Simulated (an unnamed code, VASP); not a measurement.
# Cross-check of Al32HO47 (H_O) between VASP and the unnamed code, part 2 of 3

One calculation is typed for both programs; each brings its own data sets and cutoff. How far apart do they land? The cell is taken from a series of runs on this material, whose earlier steps may have relaxed, scaled, displaced or heated it; both programs get it as it stands.

VASP 6.6.1 and the unnamed code.

So far: Set-up; the unnamed code: relaxation, PBEsol.

## Step 3: VASP: single point, PBEsol

Level of this step: PBEsol; plane waves and PAW (Al, O, H) (VASP).

The same cell, functional and mesh now go to VASP, with its own data sets and cutoff.

Lines of VASP's logs that name or quote its potential files are left out.

Input file INCAR:

```
SYSTEM = Al32HO47
PREC = Accurate
ENCUT = 520
EDIFF = 1E-06
NELM = 120
ISMEAR = 0
SIGMA = 0.01
LREAL = Auto
ALGO = Normal
GGA = PS
NELECT = 378
NBANDS = 248
LORBIT = 11
LWAVE = .FALSE.
LCHARG = .FALSE.
ISIF = 2
ISYM = 0
LASPH = .TRUE.
GGA_COMPAT = .FALSE.
EFERMI = MIDGAP
NCORE = 2
```

Input file POSCAR:

```
Al32HO47
1.0
    4.7738674274      2.7561936443      8.6765380597
   -4.7738674274      2.7561936443      8.6765380597
    0.0000000000     -5.5123872885      8.6765380597
Al O H
32 47 1
Direct
    0.3302868418      0.3216135804      0.3220644174
    0.4245536651      0.4272805947      0.4308721518
    0.0712693315      0.0792102726      0.0698519368
    0.1736083091      0.1796472284      0.1792636503
    0.3283470172      0.3210994342      0.8197377915
    0.4268017990      0.4316027283      0.9229371661
    0.0783671516      0.0682250601      0.5739029855
    0.1715952562      0.1761971854      0.6817362642
    0.3218494570      0.8283059174      0.3262063855
    0.4311347563      0.9272268736      0.4239405848
    0.0790427638      0.5689763523      0.0752461951
    0.1766548150      0.6814828263      0.1712859535
    0.3260804337      0.8281635008      0.8182927941
    0.4293428785      0.9296521218      0.9233680647
    0.0691779409      0.5737573069      0.5795665066
    0.1697440717      0.6778457392      0.6790536394
    0.8241774305      0.3210369398      0.3212385988
    0.9246130882      0.4308570224      0.4209568346
    0.5760713868      0.0760457711      0.0676318891
    0.6757023751      0.1735596079      0.1820016315
    0.8300509529      0.3202831311      0.8232183723
    0.9262101145      0.4307129027      0.9203746635
    0.5734546005      0.0793007440      0.5688629930
    0.6719000543      0.1813577350      0.6772997797
    0.8253441645      0.8178667889      0.3254661714
    0.9242999947      0.9294103168      0.4292106949
    0.5745398625      0.5776036258      0.0752219570
    0.6736732517      0.6810528031      0.1715874252
    0.8184994013      0.8232429348      0.8285734571
    0.9223929474      0.9252166538      0.9250131700
    0.5681442452      0.5738283159      0.5779598471
    0.6782073330      0.6793713787      0.6698422341
    0.2247617963      0.0296891399      0.3762556846
    0.4752507814      0.1244580488      0.2806079445
    0.0291937474      0.3690284883      0.2232801381
    0.3716069216      0.2278270596      0.0248458829
    0.1300943294      0.2744795706      0.4685532559
    0.2739719114      0.4781242082      0.1236884328
    0.2206082230      0.0254599466      0.8812748943
    0.4726072371      0.1238047147      0.7735279848
    0.0239239332      0.3780602862      0.7261402621
    0.3717283213      0.2229579562      0.5251252111
    0.1204295711      0.2836609578      0.9710224386
    0.2716567942      0.4750241928      0.6264197724
    0.2186303189      0.5242087671      0.3790088138
    0.4717292452      0.6192934603      0.2821379858
    0.0315241893      0.8769678598      0.2159360272
    0.3772357965      0.7216684866      0.0314264931
    0.1297444087      0.7738540424      0.4742733358
    0.2826706486      0.9697619954      0.1268127322
    0.2249693844      0.5305884705      0.8687723679
    0.4693532130      0.6313254528      0.7760284826
    0.0296494882      0.8695749912      0.7266912837
    0.3771216944      0.7169815720      0.5325134675
    0.1287643086      0.7773336388      0.9664044133
    0.2777249743      0.9702224201      0.6215700200
    0.7238074000      0.0329761086      0.3708483801
    0.9745450408      0.1294009178      0.2729873203
    0.5279274827      0.3728251445      0.2187853652
    0.8705329769      0.2240361802      0.0327944218
    0.7791618493      0.4742757120      0.1272887051
    0.7159309796      0.0316178834      0.8766404050
    0.9666825465      0.1299142322      0.7773824384
    0.5243632231      0.3715793406      0.7271154928
    0.8768562918      0.2246565716      0.5216028197
    0.6301170521      0.2789967026      0.9701327706
    0.7765190071      0.4692052783      0.6312753760
    0.7179031199      0.5269072421      0.3749325473
    0.9662018045      0.6267874775      0.2784225516
    0.5250731666      0.8811121697      0.2214124340
    0.8721472901      0.7246281118      0.0322573877
    0.6200818696      0.7831634826      0.4707134650
    0.7799475024      0.9665898869      0.1245179658
    0.7247708539      0.5321368912      0.8699882442
    0.9745102159      0.6224501670      0.7822681593
    0.5221370498      0.8764820386      0.7264395320
    0.8791139573      0.7175281965      0.5254501915
    0.6244159797      0.7835008331      0.9672281884
    0.7831327702      0.9696417199      0.6206744429
    0.6290841088      0.2799246431      0.4709974116
```

Input file KPOINTS:

```
Points of the shifted mesh
1
Reciprocal
 0.2500000000  0.2500000000  0.2500000000 1
```

PAW data sets: Al, O and H (PBE family, release 64).

The run is started by

```sh
$ mpirun -np 8 vasp_std
```

Numbers of over 12 decimals in the logs are rounded to 6 here.

Output:

```text
[banner, memory and clock lines left out]
running    8 mpi-ranks, on    1 nodes
[...]
|                                                                             |
|               ----> ADVICE to this user running VASP <----                  |
|                                                                             |
|     You enforced a specific xc type in the INCAR file but a different       |
|     [... a line on the potential file left out ...]
|     I HOPE YOU KNOW WHAT YOU ARE DOING!                                     |
|                                                                             |

 LDA part: xc-table for (Slater+PW92), standard interpolation
 POSCAR, INCAR and KPOINTS ok, starting setup
[...]
entering main loop
       N       E                     dE             d eps       ncg     rms          rms(c)
DAV:   1     0.194935039193E+04    0.19494E+04   -0.19943E+05   496   0.145E+03
DAV:   2    -0.547988379152E+03   -0.24973E+04   -0.24374E+04   592   0.314E+02
DAV:   3    -0.684443370571E+03   -0.13645E+03   -0.13579E+03   600   0.772E+01
DAV:   4    -0.685948599329E+03   -0.15052E+01   -0.15015E+01   600   0.885E+00
DAV:   5    -0.685971599549E+03   -0.23000E-01   -0.22981E-01   592   0.105E+00BRMIX: very serious problems
 the old and the new charge density differ
 old charge density:   379.00000 new  378.00000
    0.463E+01
DAV:   6    -0.628727345257E+03    0.57244E+02   -0.22979E+02   568   0.295E+01    0.171E+01
DAV:   7    -0.628235579611E+03    0.49177E+00   -0.59435E+00   576   0.514E+00    0.925E+00
DAV:   8    -0.627894861444E+03    0.34072E+00   -0.58383E-01   592   0.233E+00    0.249E+00
DAV:   9    -0.627878819028E+03    0.16042E-01   -0.13447E-01   608   0.102E+00    0.792E-01
[...]
DAV:  14    -0.627881985996E+03   -0.47949E-05   -0.71707E-05   592   0.194E-02    0.154E-02
DAV:  15    -0.627881984059E+03    0.19369E-05   -0.77920E-06   568   0.912E-03    0.598E-03
DAV:  16    -0.627881983649E+03    0.41032E-06   -0.44844E-06   528   0.576E-03
   1 F= -.62788198E+03 E0= -.62788198E+03  d E =0.000000E+00
```

From OUTCAR (step 3):

```text
  FREE ENERGIE OF THE ION-ELECTRON SYSTEM (eV)
  ---------------------------------------------------
  free  energy   TOTEN  =      -627.8819836490 eV

  energy  without entropy=     -627.8819836490  energy(sigma->0) =     -627.88198365
```

The run ends at a pressure of -2.16 GPa, with forces up to 3.4 eV/Å.

## Step 4: Side by side

Known differences besides the potentials themselves: fixed occupations in the unnamed code, narrow Gaussian smearing in VASP; the cutoff is 420 eV in the unnamed code and 520 eV in VASP (PREC = Accurate, projectors in real space); the unnamed code makes its cores anew for this functional, VASP keeps those of its PBE data sets. Total energies have different zeros and are not compared.

Forces on 9 of the 80 atoms, those with the largest forces and the largest differences (eV/Å; atoms numbered as in POSCAR):

```
atom        unnamed x, y, z           VASP x, y, z
 Al2  -2.555, 0.386, -2.156  -2.536, 0.379, -2.162
 Al5  -1.863, -1.383, 0.613  -1.869, -1.387, 0.611
Al17    0.433, 1.961, 2.152    0.421, 1.948, 2.159
Al23  1.144, -2.107, -2.214  1.154, -2.117, -2.207
Al24   1.972, -0.891, 1.783   1.989, -0.889, 1.772
Al26   1.729, 1.476, -0.962   1.749, 1.498, -0.975
 O35   -1.291, 0.412, 0.866   -1.313, 0.414, 0.881
 O42    1.172, 0.075, 1.993    1.167, 0.075, 1.993
 O79  -1.962, -0.355, 0.453  -1.980, -0.371, 0.466
```

The forces differ by 9.2 meV/Å r.m.s., which is 1.1 % of the r.m.s. force of 0.82 eV/Å (both taken over all components).

## Step 5: unnamed code: relaxation, PBEsol

This run makes the geometry at which the two programs are then compared.

The cell is taken from a series of runs on this material, whose earlier steps may have relaxed, scaled, displaced or heated it; both programs get it as it stands.

Input file input.yaml:

```yaml
crystal:
  lattice:
    - [4.77386743, 2.75619364, 8.67653806]
    - [-4.77386743, 2.75619364, 8.67653806]
    - [0.0, -5.51238729, 8.67653806]
  atoms:
    - { symbol: Al, position: [0.32396044, 0.32396044, 0.32396044] }
    - { symbol: Al, position: [0.42603956, 0.42603956, 0.42603956] }
    - { symbol: Al, position: [0.07396044, 0.07396044, 0.07396044] }
    - { symbol: Al, position: [0.17603956, 0.17603956, 0.17603956] }
    - { symbol: O, position: [0.22207012, 0.02792988, 0.375] }
    - { symbol: O, position: [0.47207012, 0.125, 0.27792988] }
    - { symbol: O, position: [0.02792988, 0.375, 0.22207012] }
    - { symbol: O, position: [0.375, 0.22207012, 0.02792988] }
    - { symbol: O, position: [0.125, 0.27792988, 0.47207012] }
    - { symbol: O, position: [0.27792988, 0.47207012, 0.125] }
    - { symbol: Al, position: [0.32396044, 0.32396044, 0.82396044] }
    - { symbol: Al, position: [0.42603956, 0.42603956, 0.92603956] }
    - { symbol: Al, position: [0.07396044, 0.07396044, 0.57396044] }
    - { symbol: Al, position: [0.17603956, 0.17603956, 0.67603956] }
    - { symbol: O, position: [0.22207012, 0.02792988, 0.875] }
    - { symbol: O, position: [0.47207012, 0.125, 0.77792988] }
    - { symbol: O, position: [0.02792988, 0.375, 0.72207012] }
    - { symbol: O, position: [0.375, 0.22207012, 0.52792988] }
    - { symbol: O, position: [0.125, 0.27792988, 0.97207012] }
    - { symbol: O, position: [0.27792988, 0.47207012, 0.625] }
    - { symbol: Al, position: [0.32396044, 0.82396044, 0.32396044] }
    - { symbol: Al, position: [0.42603956, 0.92603956, 0.42603956] }
    - { symbol: Al, position: [0.07396044, 0.57396044, 0.07396044] }
    - { symbol: Al, position: [0.17603956, 0.67603956, 0.17603956] }
    - { symbol: O, position: [0.22207012, 0.52792988, 0.375] }
    - { symbol: O, position: [0.47207012, 0.625, 0.27792988] }
    - { symbol: O, position: [0.02792988, 0.875, 0.22207012] }
    - { symbol: O, position: [0.375, 0.72207012, 0.02792988] }
    - { symbol: O, position: [0.125, 0.77792988, 0.47207012] }
    - { symbol: O, position: [0.27792988, 0.97207012, 0.125] }
    - { symbol: Al, position: [0.32396044, 0.82396044, 0.82396044] }
    - { symbol: Al, position: [0.42603956, 0.92603956, 0.92603956] }
    - { symbol: Al, position: [0.07396044, 0.57396044, 0.57396044] }
    - { symbol: Al, position: [0.17603956, 0.67603956, 0.67603956] }
    - { symbol: O, position: [0.22207012, 0.52792988, 0.875] }
    - { symbol: O, position: [0.47207012, 0.625, 0.77792988] }
    - { symbol: O, position: [0.02792988, 0.875, 0.72207012] }
    - { symbol: O, position: [0.375, 0.72207012, 0.52792988] }
    - { symbol: O, position: [0.125, 0.77792988, 0.97207012] }
    - { symbol: O, position: [0.27792988, 0.97207012, 0.625] }
    - { symbol: Al, position: [0.82396044, 0.32396044, 0.32396044] }
    - { symbol: Al, position: [0.92603956, 0.42603956, 0.42603956] }
    - { symbol: Al, position: [0.57396044, 0.07396044, 0.07396044] }
    - { symbol: Al, position: [0.67603956, 0.17603956, 0.17603956] }
    - { symbol: O, position: [0.72207012, 0.02792988, 0.375] }
    - { symbol: O, position: [0.97207012, 0.125, 0.27792988] }
    - { symbol: O, position: [0.52792988, 0.375, 0.22207012] }
    - { symbol: O, position: [0.875, 0.22207012, 0.02792988] }
    - { symbol: H, position: [0.625, 0.27792988, 0.47207012] }
    - { symbol: O, position: [0.77792988, 0.47207012, 0.125] }
    - { symbol: Al, position: [0.82396044, 0.32396044, 0.82396044] }
    - { symbol: Al, position: [0.92603956, 0.42603956, 0.92603956] }
    - { symbol: Al, position: [0.57396044, 0.07396044, 0.57396044] }
    - { symbol: Al, position: [0.67603956, 0.17603956, 0.67603956] }
    - { symbol: O, position: [0.72207012, 0.02792988, 0.875] }
    - { symbol: O, position: [0.97207012, 0.125, 0.77792988] }
    - { symbol: O, position: [0.52792988, 0.375, 0.72207012] }
    - { symbol: O, position: [0.875, 0.22207012, 0.52792988] }
    - { symbol: O, position: [0.625, 0.27792988, 0.97207012] }
    - { symbol: O, position: [0.77792988, 0.47207012, 0.625] }
    - { symbol: Al, position: [0.82396044, 0.82396044, 0.32396044] }
    - { symbol: Al, position: [0.92603956, 0.92603956, 0.42603956] }
    - { symbol: Al, position: [0.57396044, 0.57396044, 0.07396044] }
    - { symbol: Al, position: [0.67603956, 0.67603956, 0.17603956] }
    - { symbol: O, position: [0.72207012, 0.52792988, 0.375] }
    - { symbol: O, position: [0.97207012, 0.625, 0.27792988] }
    - { symbol: O, position: [0.52792988, 0.875, 0.22207012] }
    - { symbol: O, position: [0.875, 0.72207012, 0.02792988] }
    - { symbol: O, position: [0.625, 0.77792988, 0.47207012] }
    - { symbol: O, position: [0.77792988, 0.97207012, 0.125] }
    - { symbol: Al, position: [0.82396044, 0.82396044, 0.82396044] }
    - { symbol: Al, position: [0.92603956, 0.92603956, 0.92603956] }
    - { symbol: Al, position: [0.57396044, 0.57396044, 0.57396044] }
    - { symbol: Al, position: [0.67603956, 0.67603956, 0.67603956] }
    - { symbol: O, position: [0.72207012, 0.52792988, 0.875] }
    - { symbol: O, position: [0.97207012, 0.625, 0.77792988] }
    - { symbol: O, position: [0.52792988, 0.875, 0.72207012] }
    - { symbol: O, position: [0.875, 0.72207012, 0.52792988] }
    - { symbol: O, position: [0.625, 0.77792988, 0.97207012] }
    - { symbol: O, position: [0.77792988, 0.97207012, 0.625] }
  host:
    repeats: [2, 2, 2]
    atoms:
      - { symbol: Al, position: [0.64792089, 0.64792089, 0.64792089] }
      - { symbol: Al, position: [0.85207911, 0.85207911, 0.85207911] }
      # ... 8 more atoms of the perfect host
total_charge: -1
basis:
  ecutwfc: 420
  xc_grid: 2
hamiltonian:
  xc: pbesol
kpoints:
  mp_grid: { grid: [1, 1, 1], shift: [0.25, 0.25, 0.25] }
scf:
  occupations: { method: fixed }
  max_iter: 60
output:
  forces: true
  charged_corrections:
    epsilon: [3.3, 3.3, 3.26]
    static_epsilon: [9.72, 9.72, 11.81]
    defect_position: [0.625, 0.278073, 0.471927]
relax:
  f_tol: 0.02
  max_steps: 80
  random_displacement: { amplitude: 0.05, seed: 3377 }
checkpoint:
  write: "../qm1.relax.run"
  compress: false
  write_wavefunctions: true
  write_every: 100000
```

The run is started by

```sh
$ dft run input.yaml --threads 8 --pin off --max-ram 22609MiB --backend cpu --events-out ev --progress --plain --runs-dir out
```

Output:

```text
[...]
Crystal: 80 atoms, lattice volume = 684.980 Å³
Basis set: ecut = 420 eV, 13367 PW (Γ), exchange–correlation on 144×144×144 points (8 copies of the dense FFT grid, shifted against one another)
Bands: 270, of which v1, the nominal top of the filled ones, is band 190 counted from 1 (189 counted from 0)
Symmetry: 1 space group operations
k-points: 1
[...]
SCF iter   1: F=—  HF=-43265.432668 eV  |F-HF|=—  |Δ(HF+E_count)|=         —  Δρ=2.75e-2  dr2=8.14e0  ethr=1.77e-3  ⟨swp⟩=4.0  Hψ=864  notcnv=0  defer=78
[...]
- { symbol: O, position: [0.471569, 0.123976, 0.782189] }
[...]
- { symbol: H, position: [0.684191, 0.279561, 0.470100] }
[...]
- { symbol: Al, position: [0.820417, 0.827391, 0.822909] }
    - { symbol: Al, position: [0.924969, 0.925380, 0.926639] }
    - { symbol: Al, position: [0.574000, 0.574805, 0.572956] }
    - { symbol: Al, position: [0.673002, 0.679696, 0.677265] }
[...]
- { symbol: O, position: [0.524553, 0.878715, 0.721371] }
    - { symbol: O, position: [0.872328, 0.724167, 0.529042] }
    - { symbol: O, position: [0.624562, 0.777135, 0.972496] }
    - { symbol: O, position: [0.776203, 0.979360, 0.621989] }
```

Elapsed: 75 s, on 8 threads of Arm Neoverse V2, shared host; peak memory 1.4 GiB.

(Part 2 of 3 ends here.)

[Lines on the potential files, build, host, timing and source positions are cut from VASP's logs without a mark.]

[Logs are printed without paths, hosts, clocks, repeated set-up lines and the standing remarks that a program may print on its own settings, such as how far it seeks lower states.]

[Hosts, paths, dates, database ids (printed as entryN), source tags and the programs' standing remarks are cut or masked in the printed files.]
